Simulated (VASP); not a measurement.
# SiTe2 (P-3m1) in VASP: a series of runs

Runs on SiTe2. Level: r2SCAN. Tasks: single point.

Program: VASP 6.6.1. These are calculated values, not measurements. Logs are shortened: lines on timing, memory, paths and dates and some standing lists are left out, and cuts for length are marked.

### Step 1. The cell of the first run

The structure is trigonal, space group P-3m1 (No. 164). The conventional cell has a = 3.832 Å, b = 3.832 Å, c = 7.138 Å, α = 90.00°, β = 90.00°, γ = 120.00°. Si (site symmetry -3m) has 6 Te at 2.74 Å within 3.6 Å. Te (site symmetry 3m) has 3 Si at 2.74 Å within 3.6 Å.

### Step 2. Single point, r2SCAN

The input, POSCAR:

```
SiTe2
1.0
    3.8318806404      0.0000000000      0.0000000000
   -1.9159403253      3.3185059822      0.0000000000
    0.0000000000      0.0000000000      7.1375938995
Si Te
1 2
Direct
    0.0000000000      0.0000000000      0.0000000000
    0.3333333333      0.6666666667      0.7734084000
    0.6666666667      0.3333333333      0.2265916000
```

The input, INCAR.step1:

```
  PREC = Accurate
  ENCUT = 520
  ISMEAR = -1
  SIGMA = 0.05
  LREAL = F
  LASPH = T
  NELM = 80
  NBANDS = 15
  GGA = PE
  ALGO = Normal
  EDIFF = 1E-4
  LWAVE = T
  LCHARG = F
```

The input, INCAR.step2:

```
  PREC = Accurate
  ENCUT = 520
  EDIFF = 1E-7
  ISMEAR = -1
  SIGMA = 0.05
  LREAL = F
  LASPH = T
  NELM = 80
  ALGO = Normal
  ISIF = 2
  LWAVE = F
  LCHARG = F
  METAGGA = R2SCAN
  LMIXTAU = T
  NBANDS = 15
  ISTART = 1
```

The input, KPOINTS:

```
regular mesh
0
Gamma
  5 5 3
```

Potentials or basis: VASP PAW PBE potentials, release 64 (Si, Te).

Launch:

```
cat potpaw_PBE.64/Si/POTCAR potpaw_PBE.64/Te/POTCAR > POTCAR
cp INCAR.step1 INCAR
mpirun -np 1 vasp_std > vasp.out
cp INCAR.step2 INCAR
mpirun -np 1 vasp_std > vasp.out
```

OUTCAR:

```text
PREC = Accurate
   ENCUT = 520
   EDIFF = 1E-7
   ISMEAR = -1
   LREAL = F
   LASPH = T
   NELM = 80
   ISIF = 2
   METAGGA = R2SCAN
   ISTART = 1

 ion  position               nearest neighbor table
   1  0.000  0.000  0.000-   3 2.74   2 2.74   3 2.74   2 2.74   3 2.74   2 2.74
   2  0.333  0.667  0.773-   1 2.74   1 2.74   1 2.74
   3  0.667  0.333  0.227-   1 2.74   1 2.74   1 2.74

  LATTYP: Found a hexagonal cell.
 ALAT       =     3.8318806404
 C/A-ratio  =     1.8626869074

  Lattice vectors:

 A1 = (   3.8318806404,   0.0000000000,   0.0000000000)
 A2 = (  -1.9159403253,   3.3185059822,   0.0000000000)
 A3 = (   0.0000000000,   0.0000000000,   7.1375938995)

Analysis of symmetry for initial positions (statically):
=====================================================================
 Subroutine PRICEL returns:
 Original cell was already a primitive cell.

 Routine SETGRP: Setting up the symmetry group for a
 hexagonal supercell.

 Subroutine GETGRP returns: Found 12 space group operations
 (whereof 12 operations were pure point group operations)
 out of a pool of 24 trial point group operations.

The static configuration has the point symmetry D_3d.

Analysis of symmetry for dynamics (positions and initial velocities):
=====================================================================
 Subroutine PRICEL returns:
 Original cell was already a primitive cell.

 Routine SETGRP: Setting up the symmetry group for a
 hexagonal supercell.

 Subroutine GETGRP returns: Found 12 space group operations
 (whereof 12 operations were pure point group operations)
 out of a pool of 24 trial point group operations.

The dynamic configuration has the point symmetry D_3d.

 Subroutine INISYM returns: Found 12 space group operations
 (whereof 12 operations are pure point group operations),
 and found     1 'primitive' translations

----------------------------------------------------------------------------------------

                                     Primitive cell

  volume of cell :      90.7625

  direct lattice vectors                    reciprocal lattice vectors
     3.831880640  0.000000000  0.000000000     0.260968463  0.150670212  0.000000000
    -1.915940325  3.318505982  0.000000000     0.000000000  0.301340424  0.000000000
     0.000000000  0.000000000  7.137593899     0.000000000  0.000000000  0.140103236

  length of vectors
     3.831880640  3.831880646  7.137593899     0.301340425  0.301340424  0.140103236

  position of ions in fractional coordinates (direct lattice)
     0.000000000  0.000000000  0.000000000
     0.333333333  0.666666667  0.773408400
     0.666666667  0.333333333  0.226591600

  ion indices of the primitive-cell ions
   primitive index   ion index
                 1           1
                 2           2
                 3           3

----------------------------------------------------------------------------------------

 KPOINTS: regular mesh

Automatic generation of k-mesh.
 Grid dimensions read from file:
 generate k-points for:    5    5    3

 Generating k-lattice:

  Cartesian coordinates                     Fractional coordinates (reciprocal lattice)
     0.052193693  0.030134042  0.000000000     0.200000000 -0.000000000  0.000000000
     0.000000000  0.060268085  0.000000000     0.000000000  0.200000000  0.000000000
     0.000000000  0.000000000  0.046701079     0.000000000  0.000000000  0.333333333

  Length of vectors
     0.060268085  0.060268085  0.046701079

  Shift w.r.t. Gamma in fractional coordinates (k-lattice)
     0.000000000  0.000000000  0.000000000

 Subroutine IBZKPT returns following result:
 ===========================================

 Found     12 irreducible k-points:

 Following reciprocal coordinates:
            Coordinates               Weight
  0.000000  0.000000  0.000000      1.000000
  0.200000  0.000000  0.000000      6.000000
  0.400000  0.000000  0.000000      6.000000
  0.200000  0.200000  0.000000      6.000000
  0.400000  0.200000  0.000000      6.000000
  0.000000  0.000000  0.333333      2.000000
  0.200000  0.000000  0.333333      6.000000
  0.000000  0.200000  0.333333      6.000000
  0.400000  0.000000  0.333333      6.000000
  0.000000  0.400000  0.333333      6.000000
  0.200000  0.200000  0.333333     12.000000
  0.400000  0.200000  0.333333     12.000000
   k-points           NKPTS =     12   k-points in BZ     NKDIM =     12   number of bands    NBANDS=     15
   number of dos      NEDOS =    301   number of ions     NIONS =      3
   total plane-waves  NPLWV =  42336
   dimension x,y,z NGX =    28 NGY =   28 NGZ =   54
   dimension x,y,z NGXF=    56 NGYF=   56 NGZF=  108
   ions per type =               1   2
   NGX,Y,Z   is equivalent  to a cutoff of  12.15, 12.15, 12.58 a.u.
   NGXF,Y,Z  is equivalent  to a cutoff of  24.30, 24.30, 25.15 a.u.
 SYSTEM =  unknown system
   PREC   = accura    normal or accurate (medium, high low for compatibility)
   ISTART =      1    job   : 0-new  1-cont  2-samecut
   ICHARG =      0    charge: 1-file 2-atom 10-const
   ISPIN  =      1    spin polarized calculation?
   LNONCOLLINEAR =      F non collinear calculations
   LSORBIT =      F    spin-orbit coupling
   LASPH  =      T    aspherical Exc in radial PAW
   ENCUT  =  520.0 eV  38.22 Ry    6.18 a.u.   7.12  7.12 13.27*2*pi/ulx,y,z
   NELM   =     80;   NELMIN=  2; NELMDL=  0     # of ELM steps
   EDIFF  = 0.1E-06   stopping-criterion for ELM
   LREAL  =      F    real-space projection
   EDIFFG = 0.1E-05   stopping-criterion for IOM
   NSW    =      0    number of steps for IOM
   IBRION =     -1    ionic relax: 0-MD 1-quasi-New 2-CG
   NFREE  =      0    steps in history (QN), initial steepest desc. (CG)
   ISIF   =      2    stress and relaxation
   ISYM   =      2    0-nonsym 1-usesym 2-fastsym
   POTIM  = 0.5000    time-step for ionic-motion
   TEBEG  =    0.0;   TEEND  =   0.0 temperature during run
   PSTRESS=    0.0 pullay stress
   NELECT =      16.0000    total number of electrons
   NUPDOWN=      -1.0000    fix difference up-down
   EMIN   =  10.00;   EMAX   =-10.00  energy-range for DOS
   EFERMI =   0.00;   METHOD = LEGACY
   ISMEAR =    -1;   SIGMA  =   0.05  broadening in eV -4-tet -1-fermi 0-gaus
   EFERMI_NEDOS =   21; number of points for ismear=-14 and -15
   IALGO  =     38    algorithm
   IMIX   =      4    mixing-type and parameters
     AMIX     =   0.40;   BMIX     =  1.00
     AMIX_MAG =   1.60;   BMIX_MAG =  1.00
  volume/ion in A,a.u.               =      30.25       204.17
  Fermi-wavevector in a.u.,A,eV,Ry     =   0.917937  1.734649 11.464372  0.842608
  Thomas-Fermi vector in A             =   2.042962
   LORBIT       =      0    0 simple, 1 ext, 2 COOP (PROOUT), +10 PAW based schemes
   METAGGA = R2SCAN    functional components
   LHFCALC =     F    Hartree Fock is set to
   AEXX    =    0.0000 exact exchange contribution
   IVDW    =     0    specifies the selected vdW correction
   LEPSILON=     F    determine dielectric tensor
   LRPA    =     F    only Hartree local field effects (RPA)
 non-spin polarized calculation
  energy-cutoff  :      520.00
  volume of cell :       90.76
 maximum number of plane-waves:      2456
   NGX = 15   NGY = 15   NGZ = 27

 number of electron      16.0000001 magnetization

 Free energy of the ion-electron system (eV)
  ---------------------------------------------------
  ext. energy  EPLUGINS =         0.00000000
  ---------------------------------------------------
  free energy    TOTEN  =       -59.41960514 eV

  energy without entropy =      -59.39476196  energy(sigma->0) =      -59.40718355

 E-fermi :   5.0869     XC(G=0):  -9.3162

 val. band max:        5.0683101808   @ k =   0.2000   0.0000   0.3333
 cond. band min:       5.1165949579   @ k =   0.0000   0.2000   0.3333
 fundamental gap:      0.0482847771
 Fermi energy:         5.0869079524

 k-point     1 :       0.0000    0.0000    0.0000
  band No.  band energies     occupation
      1      -8.7183      2.00000
      2      -6.6999      2.00000
      3      -1.4005      2.00000
      4       4.0523      2.00000
      5       4.3899      2.00000
      6       4.3899      2.00000
      7       4.9670      1.83353
      8       4.9670      1.83353
      9       6.2735      0.00000
     10       8.5364      0.00000
     11       8.5364      0.00000
     12       8.5403      0.00000
     13      10.4803      0.00000
     14      12.1884      0.00000
     15      12.1884      0.00000

 k-point     2 :       0.2000    0.0000    0.0000
  band No.  band energies     occupation
      1      -8.2284      2.00000
      2      -6.3635      2.00000
      3      -1.3091      2.00000
      4       1.5277      2.00000
      5       2.9956      2.00000
      6       3.2015      2.00000
      7       4.2516      2.00000
      8       5.1671      0.33484
      9       6.6386      0.00000
     10       8.6300      0.00000
     11       9.0859      0.00000
     12       9.7929      0.00000
     13      10.6491      0.00000
     14      11.8527      0.00000
     15      13.0938      0.00000

 k-point     3 :       0.4000    0.0000    0.0000
  band No.  band energies     occupation
      1      -6.9186      2.00000
      2      -5.8703      2.00000
      3      -2.4928      2.00000
      4       0.0276      2.00000
      5       1.6456      2.00000
      6       2.2843      2.00000
      7       3.7766      2.00000
      8       4.6727      1.99949
      9       5.1622      0.36339
     10       8.4178      0.00000
     11       9.4895      0.00000
     12       9.5381      0.00000
     13      10.6156      0.00000
     14      12.9012      0.00000
     15      14.3044      0.00000

 k-point     4 :       0.2000    0.2000    0.0000
  band No.  band energies     occupation
      1      -7.3142      2.00000
      2      -5.8822      2.00000
      3      -1.9722      2.00000
      4       0.5829      2.00000
      5       1.0457      2.00000
      6       2.6519      2.00000
      7       3.1463      2.00000
      8       4.4959      1.99999
      9       6.5200      0.00000
     10       8.5499      0.00000
     11      10.0923      0.00000
     12      10.1542      0.00000
     13      11.1231      0.00000
     14      11.4287      0.00000
     15      13.3608      0.00000
[... 91 lines left out ...]
 k-point    10 :       0.0000    0.4000    0.3333
  band No.  band energies     occupation
      1      -6.8763      2.00000
      2      -5.9334      2.00000
      3      -2.4877      2.00000
      4      -0.1117      2.00000
      5       1.9721      2.00000
      6       2.3180      2.00000
      7       3.9625      2.00000
      8       4.5643      1.99994
      9       5.0022      1.68968
     10       8.3301      0.00000
     11       8.7589      0.00000
     12       9.8110      0.00000
     13      10.2803      0.00000
     14      13.3890      0.00000
     15      14.3670      0.00000

 k-point    11 :       0.2000    0.2000    0.3333
  band No.  band energies     occupation
      1      -7.2722      2.00000
      2      -5.9659      2.00000
      3      -1.9288      2.00000
      4       0.5238      2.00000
      5       1.3246      2.00000
      6       2.4505      2.00000
      7       3.2816      2.00000
      8       4.2532      2.00000
      9       6.6971      0.00000
     10       8.3278      0.00000
     11       9.7380      0.00000
     12      10.6117      0.00000
     13      10.9269      0.00000
     14      11.5480      0.00000
     15      13.3417      0.00000

 k-point    12 :       0.4000    0.2000    0.3333
  band No.  band energies     occupation
      1      -6.0939      2.00000
      2      -5.8730      2.00000
      3      -3.0879      2.00000
      4      -0.0323      2.00000
      5       0.8122      2.00000
      6       1.6374      2.00000
      7       3.6252      2.00000
      8       3.9621      2.00000
      9       6.0156      0.00000
     10       8.7974      0.00000
     11       9.0271      0.00000
     12      10.3914      0.00000
     13      10.6029      0.00000
     14      12.6910      0.00000
     15      14.3107      0.00000

------------------------ aborting loop because EDIFF is reached ----------------------------------------

  FORCE on cell =-STRESS in cart. coord.  units (eV):
  Direction    XX          YY          ZZ          XY          YZ          ZX
  --------------------------------------------------------------------------------------
  -------------------------------------------------------------------------------------
  Total       -0.7930889     -0.7930889     -0.3214228      0.0000000      0.0000000     -0.0000000
  in kB      -13.9999348    -13.9999349     -5.6738886      0.0000000      0.0000000     -0.0000000
  external PRESSURE =     -11.2245861 kB  Pullay stress =       0.0000000 kB

 VOLUME and BASIS-vectors are now :
 -----------------------------------------------------------------------------
  energy-cutoff  :      520.00
  volume of cell :       90.76
      direct lattice vectors                 reciprocal lattice vectors
     3.831880640  0.000000000  0.000000000     0.260968463  0.150670212  0.000000000
    -1.915940325  3.318505982  0.000000000     0.000000000  0.301340424  0.000000000
     0.000000000  0.000000000  7.137593899     0.000000000  0.000000000  0.140103236

 POSITION                                       TOTAL-FORCE (eV/Angst)
 -----------------------------------------------------------------------------------
      0.00000      0.00000      0.00000         0.000000      0.000000      0.000000
     -0.00000      2.21234      5.52028        -0.000000      0.000000      0.045601
      1.91594      1.10617      1.61732         0.000000      0.000000     -0.045601
 -----------------------------------------------------------------------------------
    total drift:                                0.000000     -0.000000      0.000000

  FREE ENERGIE OF THE ION-ELECTRON SYSTEM (eV)
  ---------------------------------------------------
  free  energy   TOTEN  =       -59.4196051407 eV

  energy  without entropy=      -59.3947619594  energy(sigma->0) =      -59.40718355
```

Run time: 54 s. Hardware: 1 thread of Intel Xeon Platinum 8488C (Sapphire Rapids), shared host; peak memory 0.21 GiB.

What came out:

* Free energy: -59.4196 eV
* Pressure: -1.1 GPa
* Largest force: 0.046 eV/Å
* Band gap on the k mesh: zero (bands 8 and 9 overlap by 0.36 eV)

Forces in eV/Å, atoms in the order of the input:
```
Si   0.000  0.000  0.000
Te   0.000  0.000  0.046
Te   0.000  0.000 -0.046
```

Stress tensor (GPa, compression positive):
```
-1.40  0.00  0.00
 0.00 -1.40  0.00
 0.00  0.00 -0.57
```

Levels at points of the mesh, in eV from the Fermi level:
| k point | band 6 | band 7 | band 8 | band 9 | band 10 | band 11 |
| --- | --- | --- | --- | --- | --- | --- |
| (0.00, 0.00, 0.00) | -0.70 | -0.12 | -0.12 | 1.19 | 3.45 | 3.45 |

Caveat: the k points lie up to 0.38 Å⁻¹ apart, too coarse for converged energies and pressures of a metal; the PAW data sets were made with another functional, which shifts forces and pressure a little; spin-orbit coupling is left out, which moves the levels of the heavy elements.

(Continued in part 2 of 2.)
